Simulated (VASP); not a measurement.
# KNaICl (P4mm) in VASP: further runs

Runs on KNaICl. Level: PBEsol. Tasks: single point.

All numbers are computed with VASP 6.6.1; they aren't measurements. Logs are shortened: lines on timing, memory, paths and dates and some standing lists are left out, and cuts for length are marked.

### Step 1. The cell of the first run

The structure is tetragonal, space group P4mm (No. 99). The conventional cell has a = 4.308 Å, b = 4.308 Å, c = 6.685 Å, α = 90.00°, β = 90.00°, γ = 90.00°. Within 4.0 Å of K (site symmetry 4mm) lie 4 Cl at 3.05 Å and 2 I at 3.33 to 3.35 Å. Within 3.8 Å of Na (site symmetry 4mm) lie 2 Cl at 2.91 to 3.78 Å and 4 I at 3.06 Å. Within 4.0 Å of I (site symmetry 4mm) lie 4 Na at 3.06 Å and 2 K at 3.33 to 3.35 Å. Within 3.8 Å of Cl (site symmetry 4mm) lie 2 Na at 2.91 to 3.78 Å and 4 K at 3.05 Å.

### Step 2. Single point, PBEsol (atoms displaced along a vibrational mode, the cell strained)

The input, INCAR:

```
ALGO = Normal
EDIFF = 1E-6
ENCUT = 500
GGA = PS
GGA_COMPAT = F
ISIF = 2
ISMEAR = 0
LASPH = T
LCHARG = F
LREAL = F
LWAVE = F
NBANDS = 23
NELM = 120
PREC = Accurate
SIGMA = 0.05
```

The input, KPOINTS:

```
k-points
0
Gamma
  4 4 2
```

The input, POSCAR:

```
KNaICl
1.0
    4.3079250866      0.0000000000      0.0000000000
    0.0000000000      4.3079250866      0.0000000000
    0.0000000000      0.0000000000      6.6848318089
K Na I Cl
1 1 1 1
Direct
    0.5000000000      0.5000000000      0.4998769089
    0.0000000000      0.0000000000     -0.0418858706
    0.5000000000      0.5000000000      0.0010498933
    0.0000000000      0.0000000000      0.5235408461
```

Potentials or basis: VASP PAW PBE potentials, release 64 (K_sv, Na_pv, I, Cl).

The run is started by

```sh
cat potpaw_PBE.64/K_sv/POTCAR potpaw_PBE.64/Na_pv/POTCAR potpaw_PBE.64/I/POTCAR potpaw_PBE.64/Cl/POTCAR > POTCAR
mpirun -np 1 vasp_std > vasp.out
```

OUTCAR:

```text
EDIFF = 1E-6
   ENCUT = 500
   GGA = PS
   ISIF = 2
   ISMEAR = 0
   LASPH = T
   LREAL = F
   NELM = 120
   PREC = Accurate

 ion  position               nearest neighbor table
   1  0.500  0.500  0.500-   4 3.05   4 3.05   4 3.05   4 3.05   3 3.33   3 3.35
   2  0.000  0.000  0.958-   3 3.06   3 3.06   3 3.06   3 3.06
   3  0.500  0.500  0.001-   2 3.06   2 3.06   2 3.06   2 3.06   1 3.33   1 3.35
   4  0.000  0.000  0.524-   1 3.05   1 3.05   1 3.05   1 3.05

  LATTYP: Found a simple tetragonal cell.
 ALAT       =     4.3079250866
 C/A-ratio  =     1.5517521021

  Lattice vectors:

 A1 = (   4.3079250866,   0.0000000000,   0.0000000000)
 A2 = (   0.0000000000,   4.3079250866,   0.0000000000)
 A3 = (   0.0000000000,   0.0000000000,   6.6848318089)

Analysis of symmetry for initial positions (statically):
=====================================================================
 Subroutine PRICEL returns:
 Original cell was already a primitive cell.

 Routine SETGRP: Setting up the symmetry group for a
 simple tetragonal supercell.

 Subroutine GETGRP returns: Found  8 space group operations
 (whereof  8 operations were pure point group operations)
 out of a pool of 16 trial point group operations.

The static configuration has the point symmetry C_4v.

Analysis of symmetry for dynamics (positions and initial velocities):
=====================================================================
 Subroutine PRICEL returns:
 Original cell was already a primitive cell.

 Routine SETGRP: Setting up the symmetry group for a
 simple tetragonal supercell.

 Subroutine GETGRP returns: Found  8 space group operations
 (whereof  8 operations were pure point group operations)
 out of a pool of 16 trial point group operations.

The dynamic configuration has the point symmetry C_4v.

 Subroutine INISYM returns: Found  8 space group operations
 (whereof  8 operations are pure point group operations),
 and found     1 'primitive' translations

----------------------------------------------------------------------------------------

                                     Primitive cell

  volume of cell :     124.0586

  direct lattice vectors                    reciprocal lattice vectors
[... 73 lines left out ...]
   LNONCOLLINEAR =      F non collinear calculations
   LSORBIT =      F    spin-orbit coupling
   LASPH  =      T    aspherical Exc in radial PAW
   ENCUT  =  500.0 eV  36.75 Ry    6.06 a.u.   7.85  7.85 12.19*2*pi/ulx,y,z
   NELM   =    120;   NELMIN=  2; NELMDL= -5     # of ELM steps
   EDIFF  = 0.1E-05   stopping-criterion for ELM
   LREAL  =      F    real-space projection
   EDIFFG = 0.1E-04   stopping-criterion for IOM
   NSW    =      0    number of steps for IOM
   IBRION =     -1    ionic relax: 0-MD 1-quasi-New 2-CG
   NFREE  =      0    steps in history (QN), initial steepest desc. (CG)
   ISIF   =      2    stress and relaxation
   ISYM   =      2    0-nonsym 1-usesym 2-fastsym
   POTIM  = 0.5000    time-step for ionic-motion
   TEBEG  =    0.0;   TEEND  =   0.0 temperature during run
   PSTRESS=    0.0 pullay stress
   NELECT =      30.0000    total number of electrons
   NUPDOWN=      -1.0000    fix difference up-down
   EMIN   =  10.00;   EMAX   =-10.00  energy-range for DOS
   EFERMI =   0.00;   METHOD = LEGACY
   ISMEAR =     0;   SIGMA  =   0.05  broadening in eV -4-tet -1-fermi 0-gaus
   EFERMI_NEDOS =   21; number of points for ismear=-14 and -15
   IALGO  =     38    algorithm
   IMIX   =      4    mixing-type and parameters
     AMIX     =   0.40;   BMIX     =  1.00
     AMIX_MAG =   1.60;   BMIX_MAG =  1.00
  volume/ion in A,a.u.               =      31.01       209.30
  Fermi-wavevector in a.u.,A,eV,Ry     =   1.019936  1.927400 14.153730  1.040270
  Thomas-Fermi vector in A             =   2.153478
   LORBIT       =      0    0 simple, 1 ext, 2 COOP (PROOUT), +10 PAW based schemes
   GGA     = PS    functional components
   LHFCALC =     F    Hartree Fock is set to
   AEXX    =    0.0000 exact exchange contribution
   IVDW    =     0    specifies the selected vdW correction
   LEPSILON=     F    determine dielectric tensor
   LRPA    =     F    only Hartree local field effects (RPA)
 non-spin polarized calculation
 Gauss-broadening in eV      SIGMA  =   0.05
  energy-cutoff  :      500.00
  volume of cell :      124.06
 maximum number of plane-waves:      3172
 NGX is ok and might be reduce to    32
   NGX = 15   NGY = 15   NGZ = 25

 number of electron      29.9999988 magnetization

 Free energy of the ion-electron system (eV)
  ---------------------------------------------------
  ext. energy  EPLUGINS =         0.00000000
  ---------------------------------------------------
  free energy    TOTEN  =       -12.51369195 eV

  energy without entropy =      -12.51369195  energy(sigma->0) =      -12.51369195

 E-fermi :   0.1440     XC(G=0):  -7.9564

 val. band max:       -0.1072882030   @ k =   0.5000   0.0000   0.0000
 cond. band min:       4.0218210124   @ k =   0.0000   0.0000   0.0000
 fundamental gap:      4.1291092154
 Fermi energy:         0.1440147483

 k-point     1 :       0.0000    0.0000    0.0000
  band No.  band energies     occupation
      1     -27.6307      2.00000
      2     -22.0270      2.00000
      3     -22.0270      2.00000
      4     -22.0167      2.00000
      5     -12.7416      2.00000
      6     -11.3144      2.00000
[... 301 lines left out ...]
     22       9.1611      0.00000
     23      10.0842      0.00000

------------------------ aborting loop because EDIFF is reached ----------------------------------------

  FORCE on cell =-STRESS in cart. coord.  units (eV):
  Direction    XX          YY          ZZ          XY          YZ          ZX
  --------------------------------------------------------------------------------------
  -------------------------------------------------------------------------------------
  Total        1.2706259      1.2706259      0.6195633      0.0000000      0.0000000      0.0000000
  in kB       16.4097331     16.4097331      8.0014652      0.0000000      0.0000000      0.0000000
  external PRESSURE =      13.6069771 kB  Pullay stress =       0.0000000 kB

 VOLUME and BASIS-vectors are now :
 -----------------------------------------------------------------------------
  energy-cutoff  :      500.00
  volume of cell :      124.06
      direct lattice vectors                 reciprocal lattice vectors
     4.307925087  0.000000000  0.000000000     0.232130313  0.000000000  0.000000000
     0.000000000  4.307925087  0.000000000     0.000000000  0.232130313  0.000000000
     0.000000000  0.000000000  6.684831809     0.000000000  0.000000000  0.149592395

 POSITION                                       TOTAL-FORCE (eV/Angst)
 -----------------------------------------------------------------------------------
      2.15396      2.15396      3.34159         0.000000     -0.000000     -0.024426
      0.00000      0.00000      6.40483         0.000000      0.000000     -0.148224
      2.15396      2.15396      0.00702         0.000000     -0.000000      0.060927
      0.00000      0.00000      3.49978         0.000000      0.000000      0.111723
 -----------------------------------------------------------------------------------
    total drift:                                0.000000     -0.000000     -0.001409

  FREE ENERGIE OF THE ION-ELECTRON SYSTEM (eV)
  ---------------------------------------------------
  free  energy   TOTEN  =       -12.5136919511 eV

  energy  without entropy=      -12.5136919511  energy(sigma->0) =      -12.51369195
```

OSZICAR:

```text
N       E                     dE             d eps       ncg     rms          rms(c)
DAV:   1     0.241502231456E+03    0.24150E+03   -0.12355E+04   552   0.120E+03
DAV:   2     0.115015174989E+02   -0.23000E+03   -0.21579E+03   581   0.307E+02
DAV:   3    -0.120536173365E+02   -0.23555E+02   -0.23341E+02   889   0.942E+01
DAV:   4    -0.128788666074E+02   -0.82525E+00   -0.82341E+00   796   0.162E+01
DAV:   5    -0.129030916280E+02   -0.24225E-01   -0.24223E-01   827   0.213E+00    0.447E+00
DAV:   6    -0.125563477518E+02    0.34674E+00   -0.57584E-01   664   0.367E+00    0.329E+00
DAV:   7    -0.125120470209E+02    0.44301E-01   -0.22874E-01   739   0.240E+00    0.169E+00
DAV:   8    -0.125139078528E+02   -0.18608E-02   -0.36528E-02   688   0.115E+00    0.284E-01
DAV:   9    -0.125136887569E+02    0.21910E-03   -0.28371E-03   748   0.287E-01    0.129E-01
DAV:  10    -0.125137018035E+02   -0.13047E-04   -0.12961E-03   685   0.248E-01    0.322E-02
DAV:  11    -0.125136895644E+02    0.12239E-04   -0.39212E-04   739   0.107E-01    0.348E-02
DAV:  12    -0.125136926224E+02   -0.30580E-05   -0.35224E-05   750   0.309E-02    0.230E-02
DAV:  13    -0.125136917380E+02    0.88447E-06   -0.11178E-05   706   0.170E-02    0.790E-03
DAV:  14    -0.125136919511E+02   -0.21316E-06   -0.16365E-06   628   0.835E-03
   1 F= -.12513692E+02 E0= -.12513692E+02  d E =-.194122E-13
```

Wall time 27 s (1 thread of Intel Xeon 8481C, shared host); peak memory 0.24 GiB.

What came out:

- Free energy: -12.5137 eV
- Pressure: 1.4 GPa
- Largest force: 0.148 eV/Å
- Band gap on the k mesh: 4.13 eV (least direct gap 4.20 eV)

Forces on the atoms (eV/Å):
```
K    0.000  0.000 -0.024
Na   0.000  0.000 -0.148
I    0.000  0.000  0.061
Cl   0.000  0.000  0.112
```

Caveat: the k points lie up to 0.47 Å⁻¹ apart; the cell differs from its parent crystal (atoms displaced along a vibrational mode, the cell strained); the PAW data sets were made with another functional, which shifts forces and pressure a little; spin-orbit coupling is left out, which moves the levels of the heavy elements.

### Step 3. Single point, PBEsol (atoms displaced along a vibrational mode, the cell strained)

INCAR is that of step 2.

KPOINTS is that of step 2.

The input, POSCAR:

```
KNaICl
1.0
    4.2490579299      0.0000000000      0.0000000000
    0.0000000000      4.2490579299      0.0000000000
    0.0000000000      0.0000000000      6.6848318089
K Na I Cl
1 1 1 1
Direct
    0.5000000000      0.5000000000      0.4996922723
    0.0000000000      0.0000000000     -0.1047146765
    0.5000000000      0.5000000000      0.0026247333
    0.0000000000      0.0000000000      0.5588521154
```

Potentials or basis: VASP PAW PBE potentials, release 64 (K_sv, Na_pv, I, Cl).

The run is started by

```sh
cat potpaw_PBE.64/K_sv/POTCAR potpaw_PBE.64/Na_pv/POTCAR potpaw_PBE.64/I/POTCAR potpaw_PBE.64/Cl/POTCAR > POTCAR
mpirun -np 1 vasp_std > vasp.out
```

Run time: 21 s. Hardware: 1 thread of Intel Xeon 8481C, shared host; peak memory 0.23 GiB.

The run converged. Its results:

```yaml
Free_energy: -12.1834 eV
Pressure: 4.1 GPa
Largest_force: 1.993 eV/Å
Band_gap_on_the_k_mesh: 4.04 eV (least direct gap 4.18 eV)
```

Forces in eV/Å, atoms in the order of the input:
```
K    0.000  0.000 -0.111
Na   0.000  0.000  1.993
I    0.000  0.000  0.102
Cl   0.000  0.000 -1.984
```

Stress tensor (GPa, compression positive):
```
2.16 0.00 0.00
0.00 2.16 0.00
0.00 0.00 7.95
```

Levels at points of the mesh, in eV from the valence-band top:
| k point | band 13 | band 14 | band 15 | band 16 | band 17 | band 18 |
| --- | --- | --- | --- | --- | --- | --- |
| (0.00, 0.00, 0.00) | -0.64 | -0.13 | -0.13 | 4.04 | 5.38 | 5.95 |
| (0.50, 0.00, 0.00) | -1.63 | -0.72 | 0.00 | 5.69 | 6.29 | 7.22 |
| (0.50, 0.50, 0.00) | -1.32 | -1.32 | -0.48 | 4.87 | 5.38 | 5.38 |
| (0.00, 0.00, 0.50) | -1.36 | -0.18 | -0.18 | 5.05 | 5.73 | 5.98 |
| (0.50, 0.00, 0.50) | -1.25 | -0.85 | -0.02 | 5.34 | 5.95 | 7.72 |
| (0.50, 0.50, 0.50) | -1.48 | -1.48 | -0.84 | 5.32 | 6.99 | 6.99 |

Caveat: the k points lie up to 0.47 Å⁻¹ apart; the cell differs from its parent crystal (atoms displaced along a vibrational mode, the cell strained); the PAW data sets were made with another functional, which shifts forces and pressure a little; spin-orbit coupling is left out, which moves the levels of the heavy elements. A k mesh can miss the band edges.
